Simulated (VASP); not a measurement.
# BaFeO3 (Pm-3m) in VASP: notebook

BaFeO3 is run at these levels: PBEsol; tasks: single point.

Program: VASP 6.6.1. These are calculated values, not measurements. Logs are shortened: lines on timing, memory, paths and dates and some standing lists are left out, and cuts for length are marked.

### 1 The cell of the first run

The structure is cubic, space group Pm-3m (No. 221). The conventional cell has a = 3.805 Å, b = 3.805 Å, c = 3.805 Å, α = 90.00°, β = 90.00°, γ = 90.00°. Within 3.5 Å of Ba (site symmetry m-3m) lie 12 O at 2.69 Å and 8 Fe at 3.30 Å. Within 2.5 Å of Fe (site symmetry m-3m) lie 6 O at 1.90 Å. O (site symmetry 4/mmm) has 2 Fe at 1.90 Å within 2.5 Å.

### 2 Single point, PBEsol, collinear spin, ferromagnetic start (11.02 Å³/atom)

INCAR reads:

```
SYSTEM = BaFeO3
  PREC = Accurate
  ENCUT = 700
  EDIFF = 1E-6
  ISMEAR = 0
  SIGMA = 0.1
  LREAL = .False.
  LASPH = .True.
  NELM = 200
  ALGO = Normal
  ISIF = 2
  LWAVE = .False.
  LCHARG = .False.
  ISPIN = 2
  MAGMOM = 0 2.92 0.18 0.18 0.18
  LORBIT = 11
  LMAXMIX = 4
  GGA = PS
  NBANDS = 34
  GGA_COMPAT = .False.
```

KPOINTS reads:

```
regular mesh
0
Gamma
  10 10 10
  0 0 0
```

POSCAR reads:

```
BaFeO3
1.0
    3.8053573078      0.0000000000      0.0000000000
    0.0000000000      3.8053573078      0.0000000000
    0.0000000000      0.0000000000      3.8053573078
Ba Fe O
1 1 3
Direct
    0.0000000000      0.0000000000      0.0000000000
    0.5000000000      0.5000000000      0.5000000000
    0.5000000000      0.5000000000      0.0000000000
    0.0000000000      0.5000000000      0.5000000000
    0.5000000000      0.0000000000      0.5000000000
```

Potentials or basis: VASP PAW PBE potentials, release 64 (Ba_sv, Fe_sv, O).

Launch:

```sh
$ cat potpaw_PBE.64/Ba_sv/POTCAR potpaw_PBE.64/Fe_sv/POTCAR potpaw_PBE.64/O/POTCAR > POTCAR
$ mpirun -np 1 vasp_std > vasp.out
```

OUTCAR:

```text
SYSTEM = BaFeO3
   PREC = Accurate
   ENCUT = 700
   EDIFF = 1E-6
   ISMEAR = 0
   LREAL = .False.
   LASPH = .True.
   NELM = 200
   ISIF = 2
   ISPIN = 2
   LORBIT = 11
   GGA = PS

 ion  position               nearest neighbor table
   1  0.000  0.000  0.000-   3 2.69   4 2.69   5 2.69   4 2.69   5 2.69   3 2.69   4 2.69   4 2.69
                             3 2.69   5 2.69   5 2.69   3 2.69   2 3.30   2 3.30   2 3.30   2 3.30
   2  0.500  0.500  0.500-   3 1.90   4 1.90   5 1.90   3 1.90   5 1.90   4 1.90   1 3.30   1 3.30
                             1 3.30   1 3.30   1 3.30   1 3.30   1 3.30   1 3.30
   3  0.500  0.500  0.000-   2 1.90   2 1.90   1 2.69   1 2.69   1 2.69   1 2.69
   4  0.000  0.500  0.500-   2 1.90   2 1.90   1 2.69   1 2.69   1 2.69   1 2.69
   5  0.500  0.000  0.500-   2 1.90   2 1.90   1 2.69   1 2.69   1 2.69   1 2.69

  LATTYP: Found a simple cubic cell.
 ALAT       =     3.8053573078

  Lattice vectors:

 A1 = (   3.8053573078,   0.0000000000,   0.0000000000)
 A2 = (   0.0000000000,   3.8053573078,   0.0000000000)
 A3 = (   0.0000000000,   0.0000000000,   3.8053573078)

Analysis of symmetry for initial positions (statically):
=====================================================================
 Subroutine PRICEL returns:
 Original cell was already a primitive cell.

 Routine SETGRP: Setting up the symmetry group for a
 simple cubic supercell.

 Subroutine GETGRP returns: Found 48 space group operations
 (whereof 48 operations were pure point group operations)
 out of a pool of 48 trial point group operations.

The static configuration has the point symmetry O_h .

Analysis of symmetry for dynamics (positions and initial velocities):
=====================================================================
 Subroutine PRICEL returns:
 Original cell was already a primitive cell.

 Routine SETGRP: Setting up the symmetry group for a
 simple cubic supercell.

 Subroutine GETGRP returns: Found 48 space group operations
 (whereof 48 operations were pure point group operations)
 out of a pool of 48 trial point group operations.

The dynamic configuration has the point symmetry O_h .

Analysis of structural, dynamic, and magnetic symmetry:
=====================================================================
 Subroutine PRICEL returns:
 Original cell was already a primitive cell.

 Routine SETGRP: Setting up the symmetry group for a
 simple cubic supercell.

 Subroutine GETGRP returns: Found 48 space group operations
 (whereof 48 operations were pure point group operations)
 out of a pool of 48 trial point group operations.

[... 139 lines left out ...]
  energy-cutoff  :      700.00
  volume of cell :       55.10
 maximum number of plane-waves:      2360
 NGX is ok and might be reduce to    36
   NGX = 17   NGY = 17   NGZ = 17

 number of electron      43.9999986 magnetization       3.4459693

 Free energy of the ion-electron system (eV)
  ---------------------------------------------------
  ext. energy  EPLUGINS =         0.00000000
  ---------------------------------------------------
  free energy    TOTEN  =       -36.55988337 eV

  energy without entropy =      -36.55776416  energy(sigma->0) =      -36.55882377

 E-fermi :   5.5912     XC(G=0): -12.3543

 val. band max:        5.5050832450   @ k =   0.2000   0.1000   0.0000
 cond. band min:       5.5946880483   @ k =   0.2000   0.1000   0.1000
 fundamental gap:      0.0896048033
 Fermi energy:         5.5912280919

 spin component 1

 k-point     1 :       0.0000    0.0000    0.0000
  band No.  band energies     occupation
      1     -84.1743      1.00000
      2     -50.2965      1.00000
      3     -50.2965      1.00000
      4     -50.2964      1.00000
      5     -19.6077      1.00000
      6     -12.9339      1.00000
[... 877 lines left out ...]
     33      21.2194      0.00000
     34      21.9404      0.00000

 [... further k-points ...]

 spin component 2

 k-point     1 :       0.0000    0.0000    0.0000
  band No.  band energies     occupation
      1     -80.8912      1.00000
      2     -47.1039      1.00000
      3     -47.1039      1.00000
      4     -47.1039      1.00000
      5     -19.5698      1.00000
      6     -12.6369      1.00000
[... 877 lines left out ...]
     33      21.6212      0.00000
     34      22.3573      0.00000

 [... further k-points ...]

------------------------ aborting loop because EDIFF is reached ----------------------------------------

  FORCE on cell =-STRESS in cart. coord.  units (eV):
  Direction    XX          YY          ZZ          XY          YZ          ZX
  --------------------------------------------------------------------------------------
  -------------------------------------------------------------------------------------
  Total        4.9129713      4.9129713      4.9129713      0.0000000     -0.0000000      0.0000000
  in kB      142.8461307    142.8461307    142.8461307      0.0000000     -0.0000000      0.0000000
  external PRESSURE =     142.8461307 kB  Pullay stress =       0.0000000 kB

 VOLUME and BASIS-vectors are now :
 -----------------------------------------------------------------------------
  energy-cutoff  :      700.00
  volume of cell :       55.10
      direct lattice vectors                 reciprocal lattice vectors
     3.805357308  0.000000000  0.000000000     0.262787412  0.000000000  0.000000000
     0.000000000  3.805357308  0.000000000     0.000000000  0.262787412  0.000000000
     0.000000000  0.000000000  3.805357308     0.000000000  0.000000000  0.262787412

 POSITION                                       TOTAL-FORCE (eV/Angst)
 -----------------------------------------------------------------------------------
      0.00000      0.00000      0.00000         0.000000      0.000000      0.000000
      1.90268      1.90268      1.90268         0.000000      0.000000      0.000000
      1.90268      1.90268      0.00000         0.000000      0.000000      0.000000
      0.00000      1.90268      1.90268         0.000000      0.000000      0.000000
      1.90268      0.00000      1.90268         0.000000      0.000000      0.000000
 -----------------------------------------------------------------------------------
    total drift:                                0.000000      0.000000      0.000000

  FREE ENERGIE OF THE ION-ELECTRON SYSTEM (eV)
  ---------------------------------------------------
  free  energy   TOTEN  =       -36.5598833715 eV

  energy  without entropy=      -36.5577641641  energy(sigma->0) =      -36.55882377

 total charge

# of ion       s       p       d       tot
------------------------------------------
    1        2.015   5.657   0.444   8.115
    2        2.161   6.066   5.319  13.546
    3        1.562   3.439   0.000   5.001
    4        1.562   3.439   0.000   5.001
    5        1.562   3.439   0.000   5.001
--------------------------------------------------
tot          8.861  22.041   5.763  36.664

 magnetization (x)

# of ion       s       p       d       tot
------------------------------------------
    1        0.002   0.016   0.011   0.029
    2        0.011   0.009   2.675   2.695
    3        0.011   0.156   0.000   0.166
    4        0.011   0.156   0.000   0.166
    5        0.011   0.156   0.000   0.166
--------------------------------------------------
tot          0.045   0.492   2.686   3.223
```

OSZICAR:

```text
N       E                     dE             d eps       ncg     rms          rms(c)
DAV:   1     0.690217440393E+03    0.69022E+03   -0.28601E+04  7624   0.187E+03
DAV:   2     0.131496339664E+02   -0.67707E+03   -0.63528E+03  7700   0.556E+02
[... 10 lines left out ...]
DAV:  13    -0.365600051794E+02   -0.25416E-04   -0.19723E-04 11000   0.126E-01    0.338E-01
DAV:  14    -0.365599447525E+02    0.60427E-04   -0.84339E-05  9972   0.735E-02    0.220E-01
DAV:  15    -0.365598848196E+02    0.59933E-04   -0.13420E-04 11648   0.154E-01    0.106E-01
DAV:  16    -0.365598840594E+02    0.76021E-06   -0.14311E-05  9670   0.266E-02    0.487E-02
DAV:  17    -0.365598851837E+02   -0.11243E-05   -0.25169E-06  6214   0.152E-02    0.200E-02
DAV:  18    -0.365598834928E+02    0.16909E-05   -0.28645E-06  6048   0.264E-02    0.136E-02
DAV:  19    -0.365598833715E+02    0.12125E-06   -0.54879E-07  4646   0.663E-03
   1 F= -.36559883E+02 E0= -.36558824E+02  d E =-.211921E-02  mag=     3.4459
```

Wall time 5 min (1 thread of Intel Xeon Platinum 8259CL at 2.50GHz (Skylake/Cascade Lake), shared host); peak memory 0.42 GiB.

Results:

```yaml
Free_energy: -36.5599 eV
Pressure: 14.3 GPa
Net_moment: 3.45 μB per cell
Site_moments: Ba +0.03; Fe +2.69; O +0.17 μB
Valence_electrons_inside_the_program's_atomic_spheres: Ba 8.12; Fe 13.55; O 5.00
```

Caveat: the cell stands under pressure; the PAW data sets were made with another functional, which shifts forces and pressure a little; spin-orbit coupling is left out, which moves the levels of the heavy elements; a cell with one magnetic atom can't hold antiferromagnetic order, which such compounds often take; semilocal functionals often make such compounds metallic where correlation or magnetic order opens a gap, which also shifts bond lengths. With open d or f shells a metallic result of PBEsol can be an artefact of self-interaction; +U or a hybrid may open a gap.

### 3 Single point, PBEsol, collinear spin, ferromagnetic start

This run uses another cell than the first one, of 12.99 Å³/atom.

INCAR is that of step 2.

KPOINTS is that of step 2.

POSCAR, as its differences from that of step 2:

```diff
@@ -2,5 +2,5 @@
 1.0
-    3.8053573078      0.0000000000      0.0000000000
-    0.0000000000      3.8053573078      0.0000000000
-    0.0000000000      0.0000000000      3.8053573078
+    4.0200000000      0.0000000000      0.0000000000
+    0.0000000000      4.0200000000      0.0000000000
+    0.0000000000      0.0000000000      4.0200000000
 Ba Fe O
```

Potentials or basis: VASP PAW PBE potentials, release 64 (Ba_sv, Fe_sv, O).

Launch:

```sh
$ cat potpaw_PBE.64/Ba_sv/POTCAR potpaw_PBE.64/Fe_sv/POTCAR potpaw_PBE.64/O/POTCAR > POTCAR
$ mpirun -np 1 vasp_std > vasp.out
```

OUTCAR:

```text
SYSTEM = BaFeO3
   PREC = Accurate
   ENCUT = 700
   EDIFF = 1E-6
   ISMEAR = 0
   LREAL = .False.
   LASPH = .True.
   NELM = 200
   ISIF = 2
   ISPIN = 2
   LORBIT = 11
   GGA = PS

 ion  position               nearest neighbor table
   1  0.000  0.000  0.000-   3 2.84   4 2.84   5 2.84   4 2.84   5 2.84   3 2.84   4 2.84   4 2.84
                             3 2.84   5 2.84   5 2.84   3 2.84   2 3.48   2 3.48   2 3.48   2 3.48
   2  0.500  0.500  0.500-   3 2.01   4 2.01   5 2.01   3 2.01   5 2.01   4 2.01   1 3.48   1 3.48
                             1 3.48   1 3.48   1 3.48   1 3.48   1 3.48   1 3.48
   3  0.500  0.500  0.000-   2 2.01   2 2.01   1 2.84   1 2.84   1 2.84   1 2.84
   4  0.000  0.500  0.500-   2 2.01   2 2.01   1 2.84   1 2.84   1 2.84   1 2.84
   5  0.500  0.000  0.500-   2 2.01   2 2.01   1 2.84   1 2.84   1 2.84   1 2.84

  LATTYP: Found a simple cubic cell.
 ALAT       =     4.0200000000

  Lattice vectors:

 A1 = (   4.0200000000,   0.0000000000,   0.0000000000)
 A2 = (   0.0000000000,   4.0200000000,   0.0000000000)
[... 1992 lines left out ...]
  --------------------------------------------------------------------------------------
  -------------------------------------------------------------------------------------
  Total       -4.7960661     -4.7960661     -4.7960661      0.0000000     -0.0000000      0.0000000
  in kB     -118.2817080   -118.2817080   -118.2817080      0.0000000     -0.0000000      0.0000000
  external PRESSURE =    -118.2817080 kB  Pullay stress =       0.0000000 kB

 VOLUME and BASIS-vectors are now :
 -----------------------------------------------------------------------------
  energy-cutoff  :      700.00
  volume of cell :       64.96
      direct lattice vectors                 reciprocal lattice vectors
     4.020000000  0.000000000  0.000000000     0.248756219  0.000000000  0.000000000
     0.000000000  4.020000000  0.000000000     0.000000000  0.248756219  0.000000000
     0.000000000  0.000000000  4.020000000     0.000000000  0.000000000  0.248756219

 POSITION                                       TOTAL-FORCE (eV/Angst)
 -----------------------------------------------------------------------------------
      0.00000      0.00000      0.00000         0.000000      0.000000      0.000000
      2.01000      2.01000      2.01000         0.000000      0.000000      0.000000
      2.01000      2.01000      0.00000         0.000000      0.000000      0.000000
      0.00000      2.01000      2.01000         0.000000      0.000000      0.000000
      2.01000      0.00000      2.01000         0.000000      0.000000      0.000000
 -----------------------------------------------------------------------------------
    total drift:                                0.000000      0.000000      0.000000

  FREE ENERGIE OF THE ION-ELECTRON SYSTEM (eV)
  ---------------------------------------------------
  free  energy   TOTEN  =       -36.5191383582 eV

  energy  without entropy=      -36.5113201988  energy(sigma->0) =      -36.51522928

 total charge

# of ion       s       p       d       tot
------------------------------------------
    1        2.001   5.627   0.311   7.938
    2        2.137   6.033   5.270  13.440
    3        1.558   3.358   0.000   4.916
    4        1.558   3.358   0.000   4.916
    5        1.558   3.358   0.000   4.916
--------------------------------------------------
tot          8.811  21.734   5.581  36.127

 magnetization (x)

# of ion       s       p       d       tot
------------------------------------------
    1        0.001   0.009   0.006   0.016
    2        0.013   0.009   2.930   2.952
    3        0.010   0.142   0.000   0.152
    4        0.010   0.142   0.000   0.152
    5        0.010   0.142   0.000   0.152
--------------------------------------------------
tot          0.044   0.444   2.936   3.425
```

stdout:

```text
POSCAR found type information on POSCAR BaFeO
 POSCAR found :  3 types and       5 ions
 scaLAPACK will be used
 -----------------------------------------------------------------------------
|                                                                             |
|                                                                             |
|     You enforced a specific xc type in the INCAR file but a different       |
|     I HOPE YOU KNOW WHAT YOU ARE DOING!                                     |
|                                                                             |
 -----------------------------------------------------------------------------

 LDA part: xc-table for (Slater+PW92), standard interpolation
 POSCAR, INCAR and KPOINTS ok, starting setup
 FFT: planning ... GRIDC
 FFT: planning ... GRID_SOFT
 FFT: planning ... GRID
 WAVECAR not read
 entering main loop
```

Wall time 3.2 min (1 thread of Intel Xeon Platinum 8488C (Sapphire Rapids), shared host); peak memory 0.44 GiB.

What came out:

| Item | Value |
| --- | --- |
| Free energy | -36.5191 eV |
| Pressure | -11.8 GPa |
| Net moment | 3.68 μB per cell |
| Site moments | Ba +0.02; Fe +2.95; O +0.15 μB |
| Valence electrons inside the program's atomic spheres | Ba 7.94; Fe 13.44; O 4.92 |

Caveat: the cell stands under tension; the PAW data sets were made with another functional, which shifts forces and pressure a little; spin-orbit coupling is left out, which moves the levels of the heavy elements; a cell with one magnetic atom can't hold antiferromagnetic order, which such compounds often take; semilocal functionals often make such compounds metallic where correlation or magnetic order opens a gap, which also shifts bond lengths.
